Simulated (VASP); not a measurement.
# Fe2As (P4/nmm) in VASP: single point with r2SCAN

Aim: the single point of Fe2As with r2SCAN.

All numbers are computed with VASP 6.6.1; they aren't measurements. Logs are shortened: lines on timing, memory, paths and dates and some standing lists are left out, and cuts for length are marked.

## Step 1: The cell of the first run

The structure is tetragonal, space group P4/nmm (No. 129). Conventional cell: a = 3.675 Å, b = 3.675 Å, c = 6.052 Å, α = 90.00°, β = 90.00°, γ = 90.00°. Within 3.2 Å of Fe (site symmetry -4m2) lie 4 As at 2.44 Å and 8 Fe at 2.60 to 2.71 Å. Within 3.4 Å of Fe (site symmetry 4mm) lie 5 As at 2.45 to 2.63 Å and 8 Fe at 2.71 to 3.31 Å. As (site symmetry 4mm) has 9 Fe at 2.44 to 2.63 Å within 3.2 Å.

## Step 2: Single point, r2SCAN

Contents of POSCAR:

```
Fe2As
1.0
    3.6749790800      0.0000000000      0.0000000000
    0.0000000000      3.6749790800      0.0000000000
    0.0000000000      0.0000000000      6.0520127000
Fe As
4 2
Direct
    0.0000000000      0.0000000000      0.0000000000
    0.5000000000      0.5000000000      0.0000000000
    0.0000000000      0.5000000000      0.3300000000
    0.5000000000      0.0000000000      0.6700000000
    0.0000000000      0.5000000000      0.7350000000
    0.5000000000      0.0000000000      0.2650000000
```

Contents of INCAR.step1:

```
ALGO = Normal
EDIFF = 1E-5
ENCUT = 660
GGA = PE
GGA_COMPAT = False
ISMEAR = 0
LASPH = True
LCHARG = False
LREAL = False
LWAVE = True
NBANDS = 30
NELM = 120
PREC = Accurate
SIGMA = 0.137
```

Contents of INCAR.step2:

```
ALGO = Normal
EDIFF = 1E-6
ENCUT = 660
GGA_COMPAT = False
ISIF = 2
ISMEAR = 0
ISTART = 1
LASPH = True
LCHARG = False
LMIXTAU = True
LREAL = False
LWAVE = False
METAGGA = R2SCAN
NBANDS = 30
NELM = 120
PREC = Accurate
SIGMA = 0.137
```

Contents of KPOINTS:

```
k-points
0
Gamma
  9 9 6
```

Potentials or basis: VASP PAW PBE potentials, release 64 (Fe, As).

Command:

```console
$ cat potpaw_PBE.64/Fe/POTCAR potpaw_PBE.64/As/POTCAR > POTCAR
$ cp INCAR.step1 INCAR
$ mpirun -np 1 vasp_std > vasp.out
$ cp INCAR.step2 INCAR
$ mpirun -np 1 vasp_std > vasp.out
```

OUTCAR:

```text
EDIFF = 1E-6
   ENCUT = 660
   ISIF = 2
   ISMEAR = 0
   ISTART = 1
   LASPH = True
   LREAL = False
   METAGGA = R2SCAN
   NELM = 120
   PREC = Accurate

 ion  position               nearest neighbor table
   1  0.000  0.000  0.000-   5 2.44   6 2.44   5 2.44   6 2.44   2 2.60   2 2.60   2 2.60   2 2.60
                             3 2.71   4 2.71   3 2.71   4 2.71
   2  0.500  0.500  0.000-   5 2.44   6 2.44   6 2.44   5 2.44   1 2.60   1 2.60   1 2.60   1 2.60
                             3 2.71   3 2.71   4 2.71   4 2.71
   3  0.000  0.500  0.330-   5 2.45   6 2.63   6 2.63   6 2.63   6 2.63   1 2.71   2 2.71   2 2.71
                             1 2.71
   4  0.500  0.000  0.670-   6 2.45   5 2.63   5 2.63   5 2.63   5 2.63   1 2.71   1 2.71   2 2.71
                             2 2.71
   5  0.000  0.500  0.735-   1 2.44   2 2.44   1 2.44   2 2.44   3 2.45   4 2.63   4 2.63   4 2.63
                             4 2.63
   6  0.500  0.000  0.265-   1 2.44   2 2.44   2 2.44   1 2.44   4 2.45   3 2.63   3 2.63   3 2.63
                             3 2.63

  LATTYP: Found a simple tetragonal cell.
 ALAT       =     3.6749790800
 C/A-ratio  =     1.6468155514

  Lattice vectors:

 A1 = (   3.6749790800,   0.0000000000,   0.0000000000)
 A2 = (   0.0000000000,   3.6749790800,   0.0000000000)
 A3 = (   0.0000000000,   0.0000000000,   6.0520127000)

Analysis of symmetry for initial positions (statically):
=====================================================================
 Subroutine PRICEL returns:
 Original cell was already a primitive cell.

 Routine SETGRP: Setting up the symmetry group for a
 simple tetragonal supercell.

 Subroutine GETGRP returns: Found 16 space group operations
 (whereof  8 operations were pure point group operations)
 out of a pool of 16 trial point group operations.

The static configuration has the point symmetry D_2d.
 The point group associated with its full space group is D_4h.

Analysis of symmetry for dynamics (positions and initial velocities):
=====================================================================
 Subroutine PRICEL returns:
 Original cell was already a primitive cell.

 Routine SETGRP: Setting up the symmetry group for a
 simple tetragonal supercell.

 Subroutine GETGRP returns: Found 16 space group operations
 (whereof  8 operations were pure point group operations)
 out of a pool of 16 trial point group operations.

The dynamic configuration has the point symmetry D_2d.
 The point group associated with its full space group is D_4h.

 Subroutine INISYM returns: Found 16 space group operations
 (whereof  8 operations are pure point group operations),
 and found     1 'primitive' translations

----------------------------------------------------------------------------------------

                                     Primitive cell

  volume of cell :      81.7353

  direct lattice vectors                    reciprocal lattice vectors
     3.674979080  0.000000000  0.000000000     0.272110393  0.000000000  0.000000000
     0.000000000  3.674979080  0.000000000     0.000000000  0.272110393  0.000000000
     0.000000000  0.000000000  6.052012700     0.000000000  0.000000000  0.165234286

  length of vectors
     3.674979080  3.674979080  6.052012700     0.272110393  0.272110393  0.165234286

  position of ions in fractional coordinates (direct lattice)
     0.000000000  0.000000000  0.000000000
     0.500000000  0.500000000  0.000000000
     0.000000000  0.500000000  0.330000000
     0.500000000  0.000000000  0.670000000
     0.000000000  0.500000000  0.735000000
     0.500000000  0.000000000  0.265000000

  ion indices of the primitive-cell ions
   primitive index   ion index
                 1           1
                 2           2
                 3           3
                 4           4
                 5           5
                 6           6

----------------------------------------------------------------------------------------

 KPOINTS: k-points

Automatic generation of k-mesh.
 Grid dimensions read from file:
 generate k-points for:    9    9    6

 Generating k-lattice:

  Cartesian coordinates                     Fractional coordinates (reciprocal lattice)
     0.030234488  0.000000000  0.000000000     0.111111111  0.000000000  0.000000000
     0.000000000  0.030234488  0.000000000     0.000000000  0.111111111  0.000000000
     0.000000000  0.000000000  0.027539048     0.000000000  0.000000000  0.166666667

  Length of vectors
     0.030234488  0.030234488  0.027539048

  Shift w.r.t. Gamma in fractional coordinates (k-lattice)
     0.000000000  0.000000000  0.000000000

 Subroutine IBZKPT returns following result:
 ===========================================

 Found     60 irreducible k-points:

 Following reciprocal coordinates:
            Coordinates               Weight
  0.000000  0.000000  0.000000      1.000000
  0.111111  0.000000  0.000000      4.000000
  0.222222  0.000000  0.000000      4.000000
  0.333333  0.000000  0.000000      4.000000
  0.444444  0.000000  0.000000      4.000000
  0.111111  0.111111  0.000000      4.000000
[... 16 lines left out ...]
  0.333333  0.111111  0.166667     16.000000
  0.444444  0.111111  0.166667     16.000000
 [... further k-points ...]
   k-points           NKPTS =     60   k-points in BZ     NKDIM =     60   number of bands    NBANDS=     30
   number of dos      NEDOS =    301   number of ions     NIONS =      6
   total plane-waves  NPLWV =  55296
   dimension x,y,z NGX =    32 NGY =   32 NGZ =   54
   dimension x,y,z NGXF=    64 NGYF=   64 NGZF=  108
   ions per type =               4   2
   NGX,Y,Z   is equivalent  to a cutoff of  14.48, 14.48, 14.83 a.u.
   NGXF,Y,Z  is equivalent  to a cutoff of  28.95, 28.95, 29.67 a.u.
 SYSTEM =  unknown system
   PREC   = accura    normal or accurate (medium, high low for compatibility)
   ISTART =      1    job   : 0-new  1-cont  2-samecut
   ICHARG =      0    charge: 1-file 2-atom 10-const
   ISPIN  =      1    spin polarized calculation?
   LNONCOLLINEAR =      F non collinear calculations
   LSORBIT =      F    spin-orbit coupling
   LASPH  =      T    aspherical Exc in radial PAW
   ENCUT  =  660.0 eV  48.51 Ry    6.96 a.u.   7.70  7.70 12.68*2*pi/ulx,y,z
   NELM   =    120;   NELMIN=  2; NELMDL=  0     # of ELM steps
   EDIFF  = 0.1E-05   stopping-criterion for ELM
   LREAL  =      F    real-space projection
   EDIFFG = 0.1E-04   stopping-criterion for IOM
   NSW    =      0    number of steps for IOM
   IBRION =     -1    ionic relax: 0-MD 1-quasi-New 2-CG
   NFREE  =      0    steps in history (QN), initial steepest desc. (CG)
   ISIF   =      2    stress and relaxation
   ISYM   =      2    0-nonsym 1-usesym 2-fastsym
   POTIM  = 0.5000    time-step for ionic-motion
   TEBEG  =    0.0;   TEEND  =   0.0 temperature during run
   PSTRESS=    0.0 pullay stress
   NELECT =      42.0000    total number of electrons
   NUPDOWN=      -1.0000    fix difference up-down
   EMIN   =  10.00;   EMAX   =-10.00  energy-range for DOS
   EFERMI =   0.00;   METHOD = LEGACY
   ISMEAR =     0;   SIGMA  =   0.14  broadening in eV -4-tet -1-fermi 0-gaus
   EFERMI_NEDOS =   21; number of points for ismear=-14 and -15
   IALGO  =     38    algorithm
   IMIX   =      4    mixing-type and parameters
     AMIX     =   0.40;   BMIX     =  1.00
     AMIX_MAG =   1.60;   BMIX_MAG =  1.00
  volume/ion in A,a.u.               =      13.62        91.93
  Fermi-wavevector in a.u.,A,eV,Ry     =   1.311258  2.477918 23.393815  1.719397
  Thomas-Fermi vector in A             =   2.441732
   LORBIT       =      0    0 simple, 1 ext, 2 COOP (PROOUT), +10 PAW based schemes
   METAGGA = R2SCAN    functional components
   LHFCALC =     F    Hartree Fock is set to
   AEXX    =    0.0000 exact exchange contribution
   IVDW    =     0    specifies the selected vdW correction
   LEPSILON=     F    determine dielectric tensor
   LRPA    =     F    only Hartree local field effects (RPA)
 non-spin polarized calculation
 Gauss-broadening in eV      SIGMA  =   0.14
  energy-cutoff  :      660.00
  volume of cell :       81.74
 maximum number of plane-waves:      3185
 NGX is ok and might be reduce to    32
   NGX = 15   NGY = 15   NGZ = 25

 number of electron      41.9999989 magnetization

 Free energy of the ion-electron system (eV)
  ---------------------------------------------------
  ext. energy  EPLUGINS =         0.00000000
  ---------------------------------------------------
  free energy    TOTEN  =       -83.53487456 eV

  energy without entropy =      -83.38158492  energy(sigma->0) =      -83.45822974

 E-fermi :   6.2616     XC(G=0): -12.9147

 val. band max:        6.2612239778   @ k =   0.4444   0.2222   0.0000
 cond. band min:       6.2623020518   @ k =   0.2222   0.2222   0.1667
 fundamental gap:      0.0010780740
 Fermi energy:         6.2616059543

 k-point     1 :       0.0000    0.0000    0.0000
  band No.  band energies     occupation
      1      -7.7367      2.00000
      2      -6.0701      2.00000
      3      -0.6506      2.00000
      4       1.9539      2.00000
      5       2.2587      2.00000
      6       2.2587      2.00000
[... 22 lines left out ...]
     29       8.9455      0.00000
     30      11.0852      0.00000

 k-point     2 :       0.1111    0.0000    0.0000
  band No.  band energies     occupation
      1      -7.6259      2.00000
      2      -6.0182      2.00000
      3      -0.5266      2.00000
      4       1.9259      2.00000
      5       2.0196      2.00000
      6       2.2596      2.00000
[... 22 lines left out ...]
     29       9.9846      0.00000
     30      11.1192      0.00000

 k-point     3 :       0.2222    0.0000    0.0000
  band No.  band energies     occupation
      1      -7.3085      2.00000
      2      -5.8960      2.00000
      3      -0.1730      2.00000
      4       1.2054      2.00000
      5       1.3987      2.00000
      6       2.2670      2.00000
[... 682 lines left out ...]
     29      11.4519      0.00000
     30      12.6262      0.00000

 k-point    24 :       0.4444    0.1111    0.1667
  band No.  band energies     occupation
      1      -6.2106      2.00000
      2      -5.8882      2.00000
      3      -0.3579      2.00000
      4      -0.2056      2.00000
      5       1.4070      2.00000
      6       1.8826      2.00000
[... 22 lines left out ...]
     29      11.5207      0.00000
     30      11.9822      0.00000

 [... further k-points ...]

------------------------ aborting loop because EDIFF is reached ----------------------------------------

  FORCE on cell =-STRESS in cart. coord.  units (eV):
  Direction    XX          YY          ZZ          XY          YZ          ZX
  --------------------------------------------------------------------------------------
  -------------------------------------------------------------------------------------
  Total       -9.8214653     -9.8214653    -14.2786188      0.0000000      0.0000000      0.0000000
  in kB     -192.5206391   -192.5206391   -279.8898882      0.0000000      0.0000000      0.0000000
  external PRESSURE =    -221.6437221 kB  Pullay stress =       0.0000000 kB

 VOLUME and BASIS-vectors are now :
 -----------------------------------------------------------------------------
  energy-cutoff  :      660.00
  volume of cell :       81.74
      direct lattice vectors                 reciprocal lattice vectors
     3.674979080  0.000000000  0.000000000     0.272110393  0.000000000  0.000000000
     0.000000000  3.674979080  0.000000000     0.000000000  0.272110393  0.000000000
     0.000000000  0.000000000  6.052012700     0.000000000  0.000000000  0.165234286

 POSITION                                       TOTAL-FORCE (eV/Angst)
 -----------------------------------------------------------------------------------
      0.00000      0.00000      0.00000        -0.000000      0.000000      0.000000
      1.83749      1.83749      0.00000        -0.000000     -0.000000      0.000000
      0.00000      1.83749      1.99716        -0.000000     -0.000000     -0.008794
      1.83749      0.00000      4.05485         0.000000     -0.000000      0.008794
      0.00000      1.83749      4.44823         0.000000      0.000000      0.208753
      1.83749      0.00000      1.60378        -0.000000     -0.000000     -0.208753
 -----------------------------------------------------------------------------------
    total drift:                                0.000000     -0.000000      0.000000

  FREE ENERGIE OF THE ION-ELECTRON SYSTEM (eV)
  ---------------------------------------------------
  free  energy   TOTEN  =       -83.5348745626 eV

  energy  without entropy=      -83.3815849179  energy(sigma->0) =      -83.45822974
```

It took 5.3 min on 1 thread of Intel Xeon 6975P-C (Granite Rapids), shared host; peak memory 0.36 GiB.

What came out:

```
Free energy            : -83.5349 eV
Pressure               : -22.2 GPa
Largest force          : 0.209 eV/Å
Band gap on the k mesh : zero (bands 21 and 22 overlap by 0.28 eV)
```

Forces in eV/Å, atoms in the order of the input:
```
Fe   0.000  0.000  0.000
Fe   0.000  0.000  0.000
Fe   0.000  0.000 -0.009
Fe   0.000  0.000  0.009
As   0.000  0.000  0.209
As   0.000  0.000 -0.209
```

Caveat: the cell stands under tension; the PAW data sets were made with another functional, which shifts forces and pressure a little; the run has no spin polarisation.
